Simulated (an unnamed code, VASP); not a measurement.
# HfO2: VASP beside the unnamed code, part 2 of 3

Wanted: the spread between two codes on one cell, functional and k mesh. The cell is taken from a series of runs on this material, whose earlier steps may have relaxed, scaled, displaced or heated it; both programs get it as it stands.

VASP 6.6.1 and the unnamed code.

So far: Starting point; the unnamed code: zone-centre phonons, PBEsol.

**3. VASP: zone-centre phonons, PBEsol**

Level of this step: PBEsol; plane waves and PAW (O, Hf_pv) (VASP).

The same cell, functional and mesh now go to VASP, with its own data sets.

Lines of VASP's logs that name or quote its potential files are left out.

INCAR reads:

```
SYSTEM = HfO2
PREC = Accurate
ENCUT = 600
EDIFF = 1E-08
NELM = 120
ISMEAR = 0
SIGMA = 0.01
LREAL = .FALSE.
ALGO = Normal
GGA = PS
NBANDS = 17
LASPH = .TRUE.
LORBIT = 11
LWAVE = .FALSE.
LCHARG = .FALSE.
ISIF = 2
IBRION = 8
LEPSILON = .TRUE.
GGA_COMPAT = .FALSE.
EFERMI = MIDGAP
KPAR = 2
```

POSCAR reads:

```
HfO2
1.0
    0.0000000000      2.5350749139      2.4465868189
    2.5350749139      0.0000000000      2.4465868189
    2.5350749139      2.5350749139      0.0000000000
O Hf
2 1
Direct
    0.2500000000      0.2500000000      0.2500000000
    0.7500000000      0.7500000000      0.7500000000
    0.0000000000      0.0000000000      0.0000000000
```

KPOINTS reads:

```
Automatic mesh
0
Gamma
8 8 8
0 0 0
```

The projector-augmented-wave data sets are O and Hf_pv (PBE family, release 64).

On the command line:

```
> mpirun -np 2 vasp_std
```

What it wrote:

```text
[banner, memory and clock lines left out]
running    2 mpi-ranks, on    1 nodes
 distrk:  each k-point on    1 cores,    2 groups
 distr:  one band on    1 cores,    1 groups

 POSCAR found type information on POSCAR O Hf
 POSCAR found :  2 types and       3 ions
|                                                                             |
|               ----> ADVICE to this user running VASP <----                  |
|                                                                             |
|     You enforced a specific xc type in the INCAR file but a different       |
|     [... a line on the potential file left out ...]
|     I HOPE YOU KNOW WHAT YOU ARE DOING!                                     |
|                                                                             |

 LDA part: xc-table for (Slater+PW92), standard interpolation
 POSCAR, INCAR and KPOINTS ok, starting setup
 FFT: planning ... GRIDC
 FFT: planning ... GRID_SOFT
 FFT: planning ... GRID
 WAVECAR not read
 entering main loop
       N       E                     dE             d eps       ncg     rms          rms(c)
DAV:   1     0.102143976207E+03    0.10214E+03   -0.13928E+04  2006   0.144E+03
DAV:   2    -0.327876395095E+02   -0.13493E+03   -0.13108E+03  2626   0.320E+02
DAV:   3    -0.367924793106E+02   -0.40048E+01   -0.39945E+01  2352   0.496E+01
DAV:   4    -0.368150731758E+02   -0.22594E-01   -0.22589E-01  2630   0.406E+00
DAV:   5    -0.368152123733E+02   -0.13920E-03   -0.13919E-03  2327   0.295E-01    0.529E+01
DAV:   6    -0.317614608117E+02    0.50538E+01   -0.20257E+01  2073   0.325E+01    0.445E+01
DAV:   7    -0.316446387019E+02    0.11682E+00   -0.66249E-01  2272   0.704E+00    0.293E+01
DAV:   8    -0.316147607131E+02    0.29878E-01   -0.20014E-01  2059   0.435E+00    0.747E+00
DAV:   9    -0.316005175712E+02    0.14243E-01   -0.44192E-02  2079   0.184E+00    0.242E+00
DAV:  10    -0.316003721508E+02    0.14542E-03   -0.29255E-03  2383   0.426E-01    0.105E-01
DAV:  11    -0.316003666117E+02    0.55391E-05   -0.15063E-04  2373   0.105E-01    0.142E-01
DAV:  12    -0.316003704781E+02   -0.38664E-05   -0.22187E-05  2217   0.348E-02    0.327E-02
DAV:  13    -0.316003709251E+02   -0.44708E-06   -0.72059E-07  2501   0.733E-03    0.727E-03
DAV:  14    -0.316003709904E+02   -0.65285E-07   -0.41785E-08  2265   0.165E-03    0.556E-04
DAV:  15    -0.316003709859E+02    0.44774E-08   -0.52895E-09  1471   0.558E-04
   1 F= -.31600371E+02 E0= -.31600371E+02  d E =0.000000E+00
 Linear response reoptimize wavefunctions to high precision
DAV:   1    -0.316003709847E+02    0.12328E-08   -0.37535E-10  1345   0.161E-04
DAV:   2    -0.316003709847E+02   -0.47748E-11   -0.18380E-11  1059   0.398E-05
 Linear response G [H, r] |phi>, progress :
  Direction:   1
       N       E                     dE             d eps       ncg     rms
RMM:   1    -0.906466044590E+02   -0.90647E+02    0.73589E+02  2940   0.190E+02
RMM:   2    -0.898747334036E+02    0.77187E+00   -0.19336E+01  3211   0.296E+01
RMM:   3    -0.899007292420E+02   -0.25996E-01   -0.92554E-01  3991   0.403E+00
RMM:   4    -0.899066912927E+02   -0.59621E-02   -0.63957E-02  4086   0.872E-01
RMM:   5    -0.899074765274E+02   -0.78523E-03   -0.49584E-03  4140   0.203E-01
RMM:   6    -0.899075057081E+02   -0.29181E-04   -0.39926E-04  4110   0.496E-02
RMM:   7    -0.899075068534E+02   -0.11453E-05   -0.49470E-05  4113   0.133E-02
RMM:   8    -0.899075066582E+02    0.19524E-06    0.36338E-04  3730   0.406E-03
RMM:   9    -0.899075066763E+02   -0.18128E-07    0.41554E-04  3494   0.178E-03
RMM:  10    -0.899075067417E+02   -0.65364E-07    0.18205E-04  3251   0.108E-03
RMM:  11    -0.899075067196E+02    0.22085E-07    0.68645E-05  2866   0.901E-04
RMM:  12    -0.899075067378E+02   -0.18151E-07    0.57595E-05  2527   0.836E-04
RMM:  13    -0.899075066595E+02    0.78281E-07    0.53287E-05  2420   0.822E-04
RMM:  14    -0.899075066181E+02    0.41391E-07    0.68916E-05  2312   0.816E-04
RMM:  15    -0.899075065854E+02    0.32701E-07    0.54735E-05  2282   0.813E-04
 Linear response G [H, r] |phi>, progress :
  Direction:   2
       N       E                     dE             d eps       ncg     rms
RMM:   1    -0.882623295943E+02   -0.88262E+02    0.70798E+02  2958   0.186E+02
RMM:   2    -0.883780308063E+02   -0.11570E+00   -0.17659E+01  3224   0.285E+01
RMM:   3    -0.884019631349E+02   -0.23932E-01   -0.77973E-01  3969   0.385E+00
RMM:   4    -0.884053565857E+02   -0.33935E-02   -0.55129E-02  4065   0.841E-01
RMM:   5    -0.884056924897E+02   -0.33590E-03   -0.47514E-03  4129   0.199E-01
RMM:   6    -0.884057257856E+02   -0.33296E-04   -0.42047E-04  4090   0.495E-02
RMM:   7    -0.884057285279E+02   -0.27424E-05   -0.70846E-05  4082   0.134E-02
RMM:   8    -0.884057278213E+02    0.70668E-06    0.67590E-05  3692   0.417E-03
[...]
RMM:  11    -0.405257799890E+00   -0.42944E-06   -0.73649E-08  4168   0.930E-05    0.209E-05
RMM:  12    -0.405257797034E+00    0.28555E-08   -0.39896E-08  2531   0.631E-05    0.116E-05
 change of polarisation eV/A/(eV/A) component  1 :     0.766     0.006    -0.002
 dielectric tensor                  component  1 :     5.405     0.034    -0.009
 Linear response to external field, progress :
  Direction:   2
       N       E                     dE             d eps       ncg     rms          rms(c)
[...]
RMM:   2    -0.362909579979E+00    0.11641E-01   -0.11087E-02  7907   0.700E-01    0.740E-01
RMM:   3    -0.364266537654E+00   -0.13570E-02   -0.87880E-04  7512   0.186E-01    0.446E-01
RMM:   4    -0.366502576755E+00   -0.22360E-02   -0.74780E-04  7569   0.181E-01    0.480E-02
RMM:   5    -0.366247043518E+00    0.25553E-03   -0.35278E-05  8633   0.355E-02    0.288E-02
RMM:   6    -0.366209422126E+00    0.37621E-04   -0.17317E-06  9243   0.633E-03    0.264E-02
RMM:   7    -0.366204379601E+00    0.50425E-05   -0.11550E-07  9111   0.171E-03    0.128E-02
RMM:   8    -0.366201525100E+00    0.28545E-05   -0.85221E-08  8899   0.234E-03    0.674E-03
RMM:   9    -0.366204004816E+00   -0.24797E-05   -0.21300E-08  9116   0.372E-04    0.219E-03
RMM:  10    -0.366204356576E+00   -0.35176E-06   -0.16455E-08  9717   0.119E-04    0.570E-04
RMM:  11    -0.366204143733E+00    0.21284E-06   -0.25249E-08  9934   0.633E-05    0.541E-04
RMM:  12    -0.366204148719E+00   -0.49864E-08   -0.12784E-08 10078   0.400E-05    0.548E-05
 first order change of Fermi-energy  -0.10489E-03
 force on displaced ion       1 direction 1 : -11.198   0.000   0.000
 Born effective charge ion    1 direction 1 :  -2.807   0.000   0.000
 Linear response progress:
  Degree of freedom:   2/  4
       N       E                     dE             d eps       ncg     rms          rms(c)
RMM:   1    -0.375150567439E+00   -0.37515E+00    0.22278E-01  6865   0.376E+00
RMM:   2    -0.363120169296E+00    0.12030E-01   -0.11469E-02  4982   0.696E-01    0.702E-01
RMM:   3    -0.364530512504E+00   -0.14103E-02   -0.84186E-04  4755   0.178E-01    0.427E-01
RMM:   4    -0.366769955651E+00   -0.22394E-02   -0.67986E-04  4759   0.173E-01    0.433E-02
RMM:   5    -0.366513551947E+00    0.25640E-03   -0.33201E-05  5284   0.342E-02    0.272E-02
RMM:   6    -0.366485023465E+00    0.28528E-04   -0.14767E-06  5802   0.619E-03    0.251E-02
RMM:   7    -0.366480983873E+00    0.40396E-05   -0.80786E-08  5683   0.146E-03    0.155E-02
RMM:   8    -0.366479102192E+00    0.18817E-05   -0.11149E-07  5501   0.287E-03    0.926E-03
RMM:   9    -0.366482088298E+00   -0.29861E-05   -0.86358E-09  5568   0.444E-04    0.342E-03
RMM:  10    -0.366482745974E+00   -0.65768E-06   -0.41679E-09  5942   0.125E-04    0.179E-04
RMM:  11    -0.366482649189E+00    0.96785E-07    0.12436E-08  5972   0.761E-05    0.966E-04
RMM:  12    -0.366482561041E+00    0.88148E-07   -0.16925E-08  6273   0.340E-05    0.236E-04
RMM:  13    -0.366482549619E+00    0.11422E-07   -0.13064E-08  6046   0.234E-05    0.366E-06
RMM:  14    -0.366482549034E+00    0.58521E-09   -0.15709E-08  5343   0.199E-05    0.271E-05
 first order change of Fermi-energy   0.18976E-03
 force on displaced ion       1 direction 3 :  -0.000  -0.000 -13.513
 Born effective charge ion    1 direction 3 :   0.000   0.000  -2.689
 Linear response progress:
  Degree of freedom:   3/  4
       N       E                     dE             d eps       ncg     rms          rms(c)
RMM:   1    -0.232936149668E+00   -0.23294E+00    0.22312E+00  3969   0.971E+00
RMM:   2    -0.225233617909E+00    0.77025E-02   -0.28710E-02  4867   0.116E+00    0.857E-01
RMM:   3    -0.224365249000E+00    0.86837E-03   -0.10043E-03  5886   0.158E-01    0.458E-01
RMM:   4    -0.223662464097E+00    0.70278E-03   -0.12243E-04  6332   0.688E-02    0.198E-01
RMM:   5    -0.223289960089E+00    0.37250E-03   -0.20756E-05  6404   0.327E-02    0.202E-02
RMM:   6    -0.223305033143E+00   -0.15073E-04   -0.29654E-06  6548   0.993E-03    0.166E-02
RMM:   7    -0.223307713513E+00   -0.26804E-05   -0.83594E-07  7119   0.246E-03    0.119E-02
RMM:   8    -0.223303364647E+00    0.43489E-05   -0.48098E-06  6229   0.115E-03    0.708E-04
RMM:   9    -0.223302871147E+00    0.49350E-06   -0.39154E-06  7346   0.403E-04    0.282E-04
RMM:  10    -0.223303254585E+00   -0.38344E-06   -0.24912E-06  6723   0.163E-04    0.362E-05
RMM:  11    -0.223303301402E+00   -0.46817E-07   -0.11747E-06  7148   0.805E-05    0.610E-05
RMM:  12    -0.223303317881E+00   -0.16479E-07   -0.67827E-07  7094   0.500E-05    0.231E-05
RMM:  13    -0.223303327181E+00   -0.93002E-08   -0.36804E-07  6582   0.377E-05    0.271E-05
RMM:  14    -0.223303330221E+00   -0.30400E-08   -0.22048E-07  5400   0.321E-05    0.751E-06
RMM:  15    -0.223303331140E+00   -0.91934E-09   -0.12668E-07  4770   0.297E-05    0.497E-07
RMM:  16    -0.223303331897E+00   -0.75688E-09   -0.78468E-08  4435   0.285E-05    0.762E-07
 first order change of Fermi-energy   0.19944E-03
 force on displaced ion       3 direction 1 :  -6.227   0.000   0.000
 Born effective charge ion    3 direction 1 :   5.613   0.000   0.000
 Linear response progress:
  Degree of freedom:   4/  4
       N       E                     dE             d eps       ncg     rms          rms(c)
RMM:   1    -0.233029166304E+00   -0.23303E+00    0.21929E+00  2500   0.956E+00
RMM:   2    -0.225752553750E+00    0.72766E-02   -0.28789E-02  3026   0.115E+00    0.792E-01
RMM:   3    -0.224921689042E+00    0.83086E-03   -0.96451E-04  3577   0.154E-01    0.418E-01
RMM:   4    -0.224246944680E+00    0.67474E-03   -0.11492E-04  3846   0.654E-02    0.186E-01
RMM:   5    -0.223867965001E+00    0.37898E-03   -0.20094E-05  3879   0.329E-02    0.192E-02
RMM:   6    -0.223878980282E+00   -0.11015E-04   -0.25943E-06  4001   0.930E-03    0.151E-02
RMM:   7    -0.223881629939E+00   -0.26497E-05   -0.32196E-07  4336   0.230E-03    0.109E-02
RMM:   8    -0.223877538100E+00    0.40918E-05   -0.95451E-06  3758   0.115E-03    0.664E-04
RMM:   9    -0.223877009664E+00    0.52844E-06   -0.81925E-06  4419   0.404E-04    0.390E-04
RMM:  10    -0.223877462326E+00   -0.45266E-06   -0.49400E-06  4062   0.169E-04    0.727E-05
RMM:  11    -0.223877530845E+00   -0.68519E-07   -0.23301E-06  4287   0.818E-05    0.751E-05
RMM:  12    -0.223877554628E+00   -0.23783E-07   -0.12135E-06  4338   0.534E-05    0.199E-05
RMM:  13    -0.223877562315E+00   -0.76874E-08   -0.57492E-07  3848   0.414E-05    0.232E-05
RMM:  14    -0.223877564573E+00   -0.22576E-08   -0.28162E-07  3092   0.365E-05    0.739E-06
RMM:  15    -0.223877565392E+00   -0.81942E-09   -0.12745E-07  2756   0.343E-05    0.259E-06
RMM:  16    -0.223877565408E+00   -0.15368E-10   -0.56207E-08  2560   0.332E-05    0.508E-07
 first order change of Fermi-energy  -0.27528E-03
 force on displaced ion       3 direction 3 :   0.000   0.000  -6.449
 Born effective charge ion    3 direction 3 :   0.000   0.000   5.378
 Born effective charges drift removed
 Linear response finished
```

Hardware: 2 MPI ranks of Intel Xeon 6975P-C (Granite Rapids), shared host.

(Part 2 of 3 ends here.)

[Lines on the potential files, build, host, timing and source positions are cut from VASP's logs without a mark.]

[Logs are printed without paths, hosts, clocks, repeated set-up lines and the standing remarks that a program may print on its own settings, such as how far it seeks lower states.]

[Hosts, paths, dates, database ids (printed as entryN), source tags and the programs' standing remarks are cut or masked in the printed files.]

[VASP runs that did not converge can be left out without a line of their own.]
